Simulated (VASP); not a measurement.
# Native point defects of ZrB2, part 3 of 8

Wanted: a map of the native defects of ZrB2, all in one supercell and at one level. The start is a cell from a database of measured crystal structures.

VASP 6.6.1, plane waves and PAW; the level of theory is named at each step.

So far. Step 2 (The host at zero pressure): The run ended after 3 ionic steps, 0.000 eV below its first step, once forces and stress met EDIFFG = -0.02. Step 3 (The perfect supercell): The host is treated as a metal, as its relaxation found a gap under 0.3 eV or none, and only the neutral defect is run.

### 4. Reference B

This step: PBE; plane waves and PAW (B) (VASP 6.6.1).

System of this step: B. It takes space group R-3m (No. 166, trigonal). Conventional cell: a = 4.898 Å, b = 4.898 Å, c = 12.524 Å, α = 90.00°, β = 90.00°, γ = 120.00°. Nearest to B lie 6 B at 1.67 to 1.80 Å. Nearest to B lie 5 B at 1.77 to 1.80 Å.

The reference for B is its crystal, relaxed at the cutoff of the large cell.

The input, INCAR:

```
SYSTEM = B
PREC = Normal
ENCUT = 320
EDIFF = 1E-05
NELM = 120
ISMEAR = 0
SIGMA = 0.1
LREAL = Auto
ALGO = Fast
GGA = PE
NBANDS = 30
LORBIT = 11
LWAVE = .FALSE.
LCHARG = .FALSE.
KPAR = 8
LASPH = .TRUE.
IBRION = 2
NSW = 25
ISIF = 3
EDIFFG = -0.02
POTIM = 0.4
```

The input, POSCAR:

```
B
1.0
    2.4491963929      1.4140441968      4.1747204365
   -2.4491963929      1.4140441968      4.1747204365
    0.0000000000     -2.8280883935      4.1747204365
B
12
Direct
    0.0099700400      0.6542851200      0.0099700400
    0.0099700400      0.0099700400      0.6542851200
    0.6542851200      0.0099700400      0.0099700400
    0.3457148800      0.9900299600      0.9900299600
    0.9900299600      0.3457148800      0.9900299600
    0.9900299600      0.9900299600      0.3457148800
    0.2205655700      0.6316348300      0.2205655700
    0.2205655700      0.2205655700      0.6316348300
    0.6316348300      0.2205655700      0.2205655700
    0.3683651700      0.7794344300      0.7794344300
    0.7794344300      0.3683651700      0.7794344300
    0.7794344300      0.7794344300      0.3683651700
```

The input, KPOINTS:

```
Automatic mesh
0
Gamma
7 7 7
0 0 0
```

The projector-augmented-wave data sets are B (PBE family, release 64).

On the command line:

```sh
$ mpirun -np 8 vasp_std
```

Log:

```text
[banner, memory and clock lines left out]
running    8 mpi-ranks, on    1 nodes
 distrk:  each k-point on    1 cores,    8 groups
 distr:  one band on    1 cores,    1 groups

 POSCAR found type information on POSCAR B
 POSCAR found :  1 types and      12 ions
 [... a notice as in an earlier step ...]

 LDA part: xc-table for (Slater+PW92), standard interpolation
 POSCAR, INCAR and KPOINTS ok, starting setup
 FFT: planning ... GRIDC
 FFT: planning ... GRID_SOFT
 FFT: planning ... GRID
 WAVECAR not read
 entering main loop
       N       E                     dE             d eps       ncg     rms          rms(c)
DAV:   1     0.313670495662E+02    0.31367E+02   -0.12308E+04  2640   0.746E+02
DAV:   2    -0.812736265665E+02   -0.11264E+03   -0.10767E+03  3346   0.164E+02
DAV:   3    -0.850231679082E+02   -0.37495E+01   -0.37255E+01  3488   0.282E+01
DAV:   4    -0.850478348373E+02   -0.24667E-01   -0.24649E-01  3466   0.238E+00
DAV:   5    -0.850481035911E+02   -0.26875E-03   -0.26873E-03  3462   0.241E-01    0.115E+01
RMM:   6    -0.812041047380E+02    0.38440E+01   -0.39701E+00  2640   0.694E+00    0.641E+00
RMM:   7    -0.804114217892E+02    0.79268E+00   -0.27184E+00  2640   0.593E+00    0.203E+00
RMM:   8    -0.803749177906E+02    0.36504E-01   -0.24844E-01  2640   0.223E+00    0.411E-01
RMM:   9    -0.803675007009E+02    0.74171E-02   -0.69621E-02  2642   0.954E-01    0.186E-01
RMM:  10    -0.803669221628E+02    0.57854E-03   -0.74529E-03  2640   0.394E-01    0.492E-02
RMM:  11    -0.803670003970E+02   -0.78234E-04   -0.10593E-03  2643   0.135E-01    0.208E-02
RMM:  12    -0.803670292740E+02   -0.28877E-04   -0.11279E-04  2557   0.458E-02    0.813E-03
RMM:  13    -0.803670297932E+02   -0.51923E-06   -0.31609E-05  2106   0.199E-02
   1 F= -.80367030E+02 E0= -.80367030E+02  d E =-.803670E+02
 curvature:   0.00 expect dE= 0.000E+00 dE for cont linesearch  0.000E+00
 trial: gam= 0.00000 g(F)=  0.456E-02 g(S)=  0.276E-02 ort = 0.000E+00 (trialstep = 0.100E+01)
 search vector abs. value=  0.732E-02
 bond charge predicted
       N       E                     dE             d eps       ncg     rms          rms(c)
DAV:   1    -0.803719721593E+02   -0.49429E-02   -0.19739E-01  3168   0.232E+00    0.131E-01
RMM:   2    -0.803715932738E+02    0.37889E-03   -0.51430E-03  2640   0.370E-01    0.686E-02
RMM:   3    -0.803714860890E+02    0.10718E-03   -0.77608E-04  2640   0.126E-01    0.202E-02
RMM:   4    -0.803714886459E+02   -0.25569E-05   -0.76146E-05  2618   0.424E-02
   2 F= -.80371489E+02 E0= -.80371489E+02  d E =-.445885E-02
[...]
3 F= -.80371681E+02 E0= -.80371681E+02  d E =-.465085E-02
 curvature:  -0.63 expect dE=-0.298E-03 dE for cont linesearch -0.168E-07
 trial: gam= 0.06637 g(F)=  0.210E-03 g(S)=  0.261E-03 ort =-0.140E-04 (trialstep = 0.105E+01)
 search vector abs. value=  0.502E-03
 bond charge predicted
       N       E                     dE             d eps       ncg     rms          rms(c)
DAV:   1    -0.803720522954E+02   -0.36551E-03   -0.12392E-02  3074   0.583E-01    0.459E-02
RMM:   2    -0.803719448526E+02    0.10744E-03   -0.39368E-04  2640   0.104E-01    0.199E-02
RMM:   3    -0.803719330926E+02    0.11760E-04   -0.11296E-04  2636   0.407E-02    0.646E-03
RMM:   4    -0.803719327718E+02    0.32077E-06   -0.76734E-06  1786   0.134E-02
   4 F= -.80371933E+02 E0= -.80371933E+02  d E =-.252131E-03
 trial-energy change:   -0.000252  1 .order   -0.000255   -0.000496   -0.000015
 step:   1.0845(harm=  1.0845)  dis= 0.00104  next Energy=   -80.371936 (dE=-0.255E-03)
 reached required accuracy - stopping structural energy minimisation
```

Run time: 7.4 s. Hardware: 8 MPI ranks of Intel Xeon 6975P-C (Granite Rapids), shared host; peak memory 1.3 GiB.

OUTCAR, selected parts (step 4):

```text
  LATTYP: Found a trigonal (rhomboedric) cell.
 ALAT       =     5.0424572070
 COS(alpha) =     0.5281621509

 Subroutine GETGRP returns: Found 12 space group operations
 (whereof 12 operations were pure point group operations)

The static configuration has the point symmetry D_3d.

 Found     44 irreducible k-points:

   k-points           NKPTS =     44   k-points in BZ     NKDIM =     44   number of bands    NBANDS=     30

   ENCUT  =  320.0 eV  23.52 Ry    4.85 a.u.   7.35  7.35  7.35*2*pi/ulx,y,z

   NELECT =      36.0000    total number of electrons

 E-fermi :   6.4987

 k-point     1 :       0.0000    0.0000    0.0000
  band No.  band energies     occupation
    ...
     14       1.5270      2.00000
     15       4.5938      2.00000
     16       5.1571      2.00000
     17       5.1571      2.00000
     18       5.6635      2.00000
     19       7.4722      0.00000
     20      10.5720      0.00000
     21      10.5720      0.00000
     22      10.7446      0.00000
     23      10.7446      0.00000
    ...

 k-point     2 :       0.1429    0.0000    0.0000
  band No.  band energies     occupation
    ...
     14       2.0927      2.00000
     15       4.4002      2.00000
     16       4.8370      2.00000
     17       4.8627      2.00000
     18       5.3283      2.00000
     19       7.6516      0.00000
     20       9.6485      0.00000
     21      10.0470      0.00000
     22      11.3232      0.00000
     23      11.6675      0.00000
    ...

  Total        0.0249521      0.0249521      0.0484208      0.0000000      0.0000000     -0.0000000
  in kB        0.4639116      0.4639116      0.9002448      0.0000000      0.0000000     -0.0000000
  external PRESSURE =       0.6093560 kB  Pullay stress =       0.0000000 kB

  energy-cutoff  :      320.00
  volume of cell :       86.18
      direct lattice vectors                 reciprocal lattice vectors
     2.442328733  1.410079152  4.170453795     0.204722646  0.118196675  0.079927353
    -2.442328733  1.410079152  4.170453795    -0.204722646  0.118196675  0.079927353
     0.000000000 -2.820158303  4.170453795     0.000000000 -0.236393349  0.079927353

 POSITION                                       TOTAL-FORCE (eV/Angst)
 -----------------------------------------------------------------------------------
     -1.57163      0.90738      2.81362         0.008403     -0.004852     -0.007147
      0.00000     -1.81476      2.81362        -0.000000      0.009703     -0.007147
      1.57163      0.90738      2.81362        -0.008403     -0.004852     -0.007147
     -1.57163     -0.90738      9.69774         0.008403      0.004852      0.007147
      1.57163     -0.90738      9.69774        -0.008403      0.004852      0.007147
      0.00000      1.81476      9.69774        -0.000000     -0.009703      0.007147
     -0.99823      0.57633      4.47455         0.001965     -0.001135     -0.002466
      0.00000     -1.15265      4.47455        -0.000000      0.002269     -0.002466
      0.99823      0.57633      4.47455        -0.001965     -0.001135     -0.002466
     -0.99823     -0.57633      8.03681         0.001965      0.001135      0.002466
      0.99823     -0.57633      8.03681        -0.001965      0.001135      0.002466
      0.00000      1.15265      8.03681        -0.000000     -0.002269      0.002466
 -----------------------------------------------------------------------------------
    total drift:                               -0.000000      0.000000     -0.000000

  FREE ENERGIE OF THE ION-ELECTRON SYSTEM (eV)
  ---------------------------------------------------
  free  energy   TOTEN  =       -80.3719327718 eV

  energy  without entropy=      -80.3719327718  energy(sigma->0) =      -80.37193277

 total charge
# of ion       s       p       d       tot
------------------------------------------
    1        0.713   1.416   0.000   2.129
    2        0.713   1.416   0.000   2.129
    3        0.713   1.416   0.000   2.129
    4        0.713   1.416   0.000   2.129
    5        0.713   1.416   0.000   2.129
    6        0.713   1.416   0.000   2.129
    7        0.662   1.305   0.000   1.967
    8        0.662   1.305   0.000   1.967
    9        0.662   1.305   0.000   1.967
   10        0.662   1.305   0.000   1.967
   11        0.662   1.305   0.000   1.967
   12        0.662   1.305   0.000   1.967
--------------------------------------------------
tot          8.251  16.327   0.000  24.578

[... 2 parts as in an earlier step ...]

[... 7 further parts left out ...]
```

CONTCAR:

```
B
   1.00000000000000
     2.4423287330269141    1.4100791515232116    4.1704537954895224
    -2.4423287330269141    1.4100791515232116    4.1704537954895224
     0.0000000000000000   -2.8201583029468060    4.1704537954895571
  B
    12
Direct
     0.0103864106464957    0.6538829177640428    0.0103864106464957
     0.0103864106464957    0.0103864106464957    0.6538829177640428
     0.6538829177640428    0.0103864106464957    0.0103864106464957
     0.3461170822359571    0.9896135893535043    0.9896135893535043
     0.9896135893535043    0.3461170822359571    0.9896135893535043
     0.9896135893535043    0.9896135893535043    0.3461170822359571
     0.2213994107675648    0.6301190560824240    0.2213994107675648
     0.2213994107675648    0.2213994107675648    0.6301190560824240
     0.6301190560824240    0.2213994107675648    0.2213994107675648
     0.3698809439175760    0.7786005892324352    0.7786005892324352
     0.7786005892324352    0.3698809439175760    0.7786005892324352
     0.7786005892324351    0.7786005892324351    0.3698809439175760
```

The gap is read on the k-mesh alone, so it is an upper bound where the band edges lie off the mesh. The run keeps the 12 symmetry operations of its start, so it cannot find a distortion of lower symmetry.

The steps of the relaxation:

```csv
step,energy less that of the first step (eV),largest force (eV/Å),pressure (GPa),volume (Å³)
1,0.0000,0.1357,-0.98,86.75
2,-0.0045,0.0295,-0.18,86.31
3,-0.0047,0.0292,0.04,86.19
4,-0.0049,0.0121,0.06,86.18
```

```csv
"conventional cell, symmetrised",before,after,change
a (Å),4.898,4.885,-0.3 %
b (Å),4.898,4.885,-0.3 %
c (Å),12.524,12.511,-0.1 %
volume (Å³/atom),7.23,7.18,-0.7 %
```

Final coordinates:

```xyz
12
Lattice="2.4423 1.4101 4.1705 -2.4423 1.4101 4.1705 0.0000 -2.8202 4.1705" Properties=species:S:1:pos:R:3 pbc="T T T"
B    -1.5716    0.9074    2.8136
B     0.0000   -1.8148    2.8136
B     1.5716    0.9074    2.8136
B    -1.5716   -0.9074    9.6977
B     1.5716   -0.9074    9.6977
B     0.0000    1.8148    9.6977
B    -0.9982    0.5763    4.4746
B     0.0000   -1.1527    4.4746
B     0.9982    0.5763    4.4746
B    -0.9982   -0.5763    8.0368
B     0.9982   -0.5763    8.0368
B     0.0000    1.1527    8.0368
```

Numbers from this step:

```
electronic cycles              : 24
electrons                      : 36
free energy (TOTEN)            : -80.3719 eV
Fermi energy                   : 6.499 eV
metallic                       : no
gap on the k-mesh              : 1.438 eV
least direct gap on the k-mesh : 1.792 eV
```

The run ended after 4 ionic steps, 0.005 eV below its first step, once forces and stress met EDIFFG = -0.02.

Energy at zero smearing: -80.37193 eV.

(Part 3 of 8 ends here.)

[Lines on the potential files, build, host, timing and source positions are cut from VASP's logs without a mark.]

[Logs are printed without paths, hosts, clocks, repeated set-up lines and the standing remarks that a program may print on its own settings, such as how far it seeks lower states.]

[Hosts, paths, dates, database ids (printed as entryN), source tags and the programs' standing remarks are cut or masked in the printed files.]

[Runs that stopped without an error message from VASP are left out.]

[In band tables of VASP the shares of atoms and orbitals are scaled to a sum of 1 inside the atoms' spheres.]
